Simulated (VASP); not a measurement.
# Sc3Hg (Pm-3m) in VASP: notebook

Runs on Sc3Hg. Level: PBEsol. Tasks: single point.

Everything below comes from runs of VASP 6.6.1. Logs are shortened: lines on timing, memory, paths and dates and some standing lists are left out, and cuts for length are marked.

## Step 1: The cell of the first run

It takes space group Pm-3m (No. 221, cubic). Conventional cell: a = 4.465 Å, b = 4.465 Å, c = 4.465 Å, α = 90.00°, β = 90.00°, γ = 90.00°. Within 4.2 Å of Sc (site symmetry 4/mmm) lie 8 Sc at 3.16 Å and 4 Hg at 3.16 Å. Within 4.2 Å of Hg (site symmetry m-3m) lie 12 Sc at 3.16 Å.

## Step 2: Single point, PBEsol

INCAR

```
SYSTEM = Sc3Hg
PREC = Accurate
ENCUT = 520
EDIFF = 1E-6
ISMEAR = -1
SIGMA = 0.1
LREAL = .FALSE.
LASPH = .TRUE.
NELM = 60
ALGO = Normal
ISIF = 2
LWAVE = .FALSE.
LCHARG = .TRUE.
GGA = PS
LELF = .TRUE.
LVHAR = .TRUE.
NBANDS = 30
```

KPOINTS

```
Automatic mesh
0
G
  4 4 4
  0 0 0
```

POSCAR

```
Sc3Hg
1.0
    4.4646510000      0.0000000000      0.0000000000
    0.0000000000      4.4646510000      0.0000000000
    0.0000000000      0.0000000000      4.4646510000
Sc Hg
3 1
Direct
    0.0000000000      0.5000000000      0.5000000000
    0.5000000000      0.0000000000      0.5000000000
    0.5000000000      0.5000000000      0.0000000000
    0.0000000000      0.0000000000      0.0000000000
```

Potentials or basis: VASP PAW PBE potentials, release 64 (Sc_sv, Hg).

Command:

```console
$ cat potpaw_PBE.64/Sc_sv/POTCAR potpaw_PBE.64/Hg/POTCAR > POTCAR
$ mpirun -np 1 vasp_std > vasp.out
```

OUTCAR:

```text
SYSTEM = Sc3Hg
   PREC = Accurate
   ENCUT = 520
   EDIFF = 1E-6
   ISMEAR = -1
   LREAL = .FALSE.
   LASPH = .TRUE.
   NELM = 60
   ISIF = 2
   GGA = PS

 ion  position               nearest neighbor table
   1  0.000  0.500  0.500-   2 3.16   3 3.16   4 3.16   3 3.16   4 3.16   2 3.16   4 3.16   4 3.16
                             2 3.16   3 3.16   3 3.16   2 3.16
   2  0.500  0.000  0.500-   1 3.16   3 3.16   4 3.16   3 3.16   4 3.16   1 3.16   3 3.16   3 3.16
                             1 3.16   4 3.16   4 3.16   1 3.16
   3  0.500  0.500  0.000-   1 3.16   2 3.16   4 3.16   1 3.16   2 3.16   2 3.16   4 3.16   2 3.16
                             1 3.16   4 3.16   1 3.16   4 3.16
   4  0.000  0.000  0.000-   1 3.16   2 3.16   3 3.16   1 3.16   2 3.16   1 3.16   3 3.16   1 3.16
                             2 3.16   3 3.16   2 3.16   3 3.16

  LATTYP: Found a simple cubic cell.
 ALAT       =     4.4646510000

  Lattice vectors:

 A1 = (   4.4646510000,   0.0000000000,   0.0000000000)
 A2 = (   0.0000000000,   4.4646510000,   0.0000000000)
 A3 = (   0.0000000000,   0.0000000000,   4.4646510000)

Analysis of symmetry for initial positions (statically):
=====================================================================
 Subroutine PRICEL returns:
 Original cell was already a primitive cell.

 Routine SETGRP: Setting up the symmetry group for a
 simple cubic supercell.

 Subroutine GETGRP returns: Found 48 space group operations
 (whereof 48 operations were pure point group operations)
 out of a pool of 48 trial point group operations.

The static configuration has the point symmetry O_h .

Analysis of symmetry for dynamics (positions and initial velocities):
=====================================================================
 Subroutine PRICEL returns:
 Original cell was already a primitive cell.

 Routine SETGRP: Setting up the symmetry group for a
 simple cubic supercell.

 Subroutine GETGRP returns: Found 48 space group operations
 (whereof 48 operations were pure point group operations)
 out of a pool of 48 trial point group operations.

The dynamic configuration has the point symmetry O_h .

 Subroutine INISYM returns: Found 48 space group operations
 (whereof 48 operations are pure point group operations),
 and found     1 'primitive' translations

----------------------------------------------------------------------------------------

                                     Primitive cell

  volume of cell :      88.9944

  direct lattice vectors                    reciprocal lattice vectors
     4.464651000  0.000000000  0.000000000     0.223981673  0.000000000  0.000000000
     0.000000000  4.464651000  0.000000000     0.000000000  0.223981673  0.000000000
     0.000000000  0.000000000  4.464651000     0.000000000  0.000000000  0.223981673

  length of vectors
     4.464651000  4.464651000  4.464651000     0.223981673  0.223981673  0.223981673

  position of ions in fractional coordinates (direct lattice)
     0.000000000  0.500000000  0.500000000
     0.500000000  0.000000000  0.500000000
     0.500000000  0.500000000  0.000000000
     0.000000000  0.000000000  0.000000000

  ion indices of the primitive-cell ions
   primitive index   ion index
                 1           1
                 2           2
                 3           3
                 4           4

----------------------------------------------------------------------------------------

 KPOINTS: Automatic mesh

Automatic generation of k-mesh.
 Grid dimensions read from file:
 generate k-points for:    4    4    4

 Generating k-lattice:

  Cartesian coordinates                     Fractional coordinates (reciprocal lattice)
     0.055995418  0.000000000  0.000000000     0.250000000  0.000000000  0.000000000
     0.000000000  0.055995418  0.000000000     0.000000000  0.250000000  0.000000000
     0.000000000  0.000000000  0.055995418     0.000000000  0.000000000  0.250000000

  Length of vectors
     0.055995418  0.055995418  0.055995418

  Shift w.r.t. Gamma in fractional coordinates (k-lattice)
     0.000000000  0.000000000  0.000000000

 Subroutine IBZKPT returns following result:
 ===========================================

 Found     10 irreducible k-points:

 Following reciprocal coordinates:
            Coordinates               Weight
  0.000000  0.000000  0.000000      1.000000
  0.250000  0.000000  0.000000      6.000000
  0.500000  0.000000  0.000000      3.000000
  0.250000  0.250000  0.000000     12.000000
  0.500000  0.250000  0.000000     12.000000
  0.500000  0.500000  0.000000      3.000000
  0.250000  0.250000  0.250000      8.000000
  0.500000  0.250000  0.250000     12.000000
  0.500000  0.500000  0.250000      6.000000
  0.500000  0.500000  0.500000      1.000000
   k-points           NKPTS =     10   k-points in BZ     NKDIM =     10   number of bands    NBANDS=     30
   number of dos      NEDOS =    301   number of ions     NIONS =      4
   total plane-waves  NPLWV =  46656
   dimension x,y,z NGX =    36 NGY =   36 NGZ =   36
   dimension x,y,z NGXF=    72 NGYF=   72 NGZF=   72
   ions per type =               3   1
   NGX,Y,Z   is equivalent  to a cutoff of  13.40, 13.40, 13.40 a.u.
   NGXF,Y,Z  is equivalent  to a cutoff of  26.81, 26.81, 26.81 a.u.
 SYSTEM =  Sc3Hg
   PREC   = accura    normal or accurate (medium, high low for compatibility)
   ISTART =      0    job   : 0-new  1-cont  2-samecut
   ICHARG =      2    charge: 1-file 2-atom 10-const
   ISPIN  =      1    spin polarized calculation?
   LNONCOLLINEAR =      F non collinear calculations
   LSORBIT =      F    spin-orbit coupling
   LASPH  =      T    aspherical Exc in radial PAW
   ENCUT  =  520.0 eV  38.22 Ry    6.18 a.u.   8.30  8.30  8.30*2*pi/ulx,y,z
   NELM   =     60;   NELMIN=  2; NELMDL= -5     # of ELM steps
   EDIFF  = 0.1E-05   stopping-criterion for ELM
   LREAL  =      F    real-space projection
   EDIFFG = 0.1E-04   stopping-criterion for IOM
   NSW    =      0    number of steps for IOM
   IBRION =     -1    ionic relax: 0-MD 1-quasi-New 2-CG
   NFREE  =      0    steps in history (QN), initial steepest desc. (CG)
   ISIF   =      2    stress and relaxation
   ISYM   =      2    0-nonsym 1-usesym 2-fastsym
   POTIM  = 0.5000    time-step for ionic-motion
   TEBEG  =    0.0;   TEEND  =   0.0 temperature during run
   PSTRESS=    0.0 pullay stress
   NELECT =      45.0000    total number of electrons
   NUPDOWN=      -1.0000    fix difference up-down
   EMIN   =  10.00;   EMAX   =-10.00  energy-range for DOS
   EFERMI =   0.00;   METHOD = LEGACY
   ISMEAR =    -1;   SIGMA  =   0.10  broadening in eV -4-tet -1-fermi 0-gaus
   EFERMI_NEDOS =   21; number of points for ismear=-14 and -15
   IALGO  =     38    algorithm
   IMIX   =      4    mixing-type and parameters
     AMIX     =   0.40;   BMIX     =  1.00
     AMIX_MAG =   1.60;   BMIX_MAG =  1.00
  volume/ion in A,a.u.               =      22.25       150.14
  Fermi-wavevector in a.u.,A,eV,Ry     =   1.304242  2.464660 23.144149  1.701047
  Thomas-Fermi vector in A             =   2.435191
   LORBIT       =      0    0 simple, 1 ext, 2 COOP (PROOUT), +10 PAW based schemes
   GGA     = PS    functional components
   LHFCALC =     F    Hartree Fock is set to
   AEXX    =    0.0000 exact exchange contribution
   IVDW    =     0    specifies the selected vdW correction
   LEPSILON=     F    determine dielectric tensor
   LRPA    =     F    only Hartree local field effects (RPA)
 non-spin polarized calculation
  energy-cutoff  :      520.00
  volume of cell :       88.99
 maximum number of plane-waves:      2440
 NGX is ok and might be reduce to    36
   NGX = 17   NGY = 17   NGZ = 17

 number of electron      44.9999993 magnetization

 Free energy of the ion-electron system (eV)
  ---------------------------------------------------
  ext. energy  EPLUGINS =         0.00000000
  ---------------------------------------------------
  free energy    TOTEN  =       -21.60103397 eV

  energy without entropy =      -21.39827981  energy(sigma->0) =      -21.49965689

 E-fermi :   4.1121     XC(G=0): -10.6573

 val. band max:        4.1114928192   @ k =   0.5000   0.0000   0.0000
 cond. band min:       4.1590194336   @ k =   0.5000   0.2500   0.0000
 fundamental gap:      0.0475266145
 Fermi energy:         4.1121085979

 k-point     1 :       0.0000    0.0000    0.0000
  band No.  band energies     occupation
      1     -45.2897      2.00000
      2     -45.1983      2.00000
      3     -45.1983      2.00000
      4     -24.1613      2.00000
      5     -24.1613      2.00000
      6     -24.1613      2.00000
[... 22 lines left out ...]
     29       6.7023      0.00000
     30       6.7024      0.00000

 k-point     2 :       0.2500    0.0000    0.0000
  band No.  band energies     occupation
      1     -45.2780      2.00000
      2     -45.2099      2.00000
      3     -45.1982      2.00000
      4     -24.1319      2.00000
      5     -24.1319      2.00000
      6     -24.1145      2.00000
[... 22 lines left out ...]
     29       6.8833      0.00000
     30       6.8908      0.00000

 k-point     3 :       0.5000    0.0000    0.0000
  band No.  band energies     occupation
      1     -45.2590      2.00000
      2     -45.2287      2.00000
      3     -45.1981      2.00000
      4     -24.0915      2.00000
      5     -24.0915      2.00000
      6     -24.0167      2.00000
[... 22 lines left out ...]
     29       6.3294      0.00000
     30       6.4480      0.00000

 k-point     4 :       0.2500    0.2500    0.0000
  band No.  band energies     occupation
      1     -45.2676      2.00000
      2     -45.2134      2.00000
      3     -45.2048      2.00000
      4     -24.1498      2.00000
      5     -24.1004      2.00000
      6     -24.0490      2.00000
[... 154 lines left out ...]
     29       6.5538      0.00000
     30       6.5978      0.00000

 k-point     9 :       0.5000    0.5000    0.2500
  band No.  band energies     occupation
      1     -45.2283      2.00000
      2     -45.2282      2.00000
      3     -45.2282      2.00000
      4     -24.2176      2.00000
      5     -24.1403      2.00000
      6     -24.0908      2.00000
[... 22 lines left out ...]
     29       6.5928      0.00000
     30       6.6782      0.00000

 k-point    10 :       0.5000    0.5000    0.5000
  band No.  band energies     occupation
      1     -45.2281      2.00000
      2     -45.2281      2.00000
      3     -45.2281      2.00000
      4     -24.2781      2.00000
      5     -24.1385      2.00000
      6     -24.1385      2.00000
[... 22 lines left out ...]
     29       6.5511      0.00000
     30       6.5511      0.00000

------------------------ aborting loop because EDIFF is reached ----------------------------------------

  FORCE on cell =-STRESS in cart. coord.  units (eV):
  Direction    XX          YY          ZZ          XY          YZ          ZX
  --------------------------------------------------------------------------------------
  -------------------------------------------------------------------------------------
  Total       -1.4079822     -1.4079822     -1.4079822     -0.0000000      0.0000000     -0.0000000
  in kB      -25.3480881    -25.3480881    -25.3480881     -0.0000000      0.0000000     -0.0000000
  external PRESSURE =     -25.3480881 kB  Pullay stress =       0.0000000 kB

 VOLUME and BASIS-vectors are now :
 -----------------------------------------------------------------------------
  energy-cutoff  :      520.00
  volume of cell :       88.99
      direct lattice vectors                 reciprocal lattice vectors
     4.464651000  0.000000000  0.000000000     0.223981673  0.000000000  0.000000000
     0.000000000  4.464651000  0.000000000     0.000000000  0.223981673  0.000000000
     0.000000000  0.000000000  4.464651000     0.000000000  0.000000000  0.223981673

 POSITION                                       TOTAL-FORCE (eV/Angst)
 -----------------------------------------------------------------------------------
      0.00000      2.23233      2.23233         0.000000      0.000000      0.000000
      2.23233      0.00000      2.23233         0.000000      0.000000      0.000000
      2.23233      2.23233      0.00000         0.000000      0.000000      0.000000
      0.00000      0.00000      0.00000         0.000000      0.000000      0.000000
 -----------------------------------------------------------------------------------
    total drift:                                0.000000      0.000000      0.000000

  FREE ENERGIE OF THE ION-ELECTRON SYSTEM (eV)
  ---------------------------------------------------
  free  energy   TOTEN  =       -21.6010339745 eV

  energy  without entropy=      -21.3982798127  energy(sigma->0) =      -21.49965689
```

Run time: 54 s. Hardware: 1 thread of Intel Xeon 8259CL, shared host; peak memory 0.21 GiB.

What came out:

- Free energy: -21.6010 eV
- Pressure: -2.5 GPa
- Band gap on the k mesh: zero (an odd number of electrons rules out a gap without spin polarisation)

Caveat: the PAW data sets were made with another functional, which shifts forces and pressure a little; spin-orbit coupling is left out, which moves the levels of the heavy elements.

(Continued in part 2 of 2.)

The gap in the log of VASP goes by the Fermi energy; the results here count the filled bands.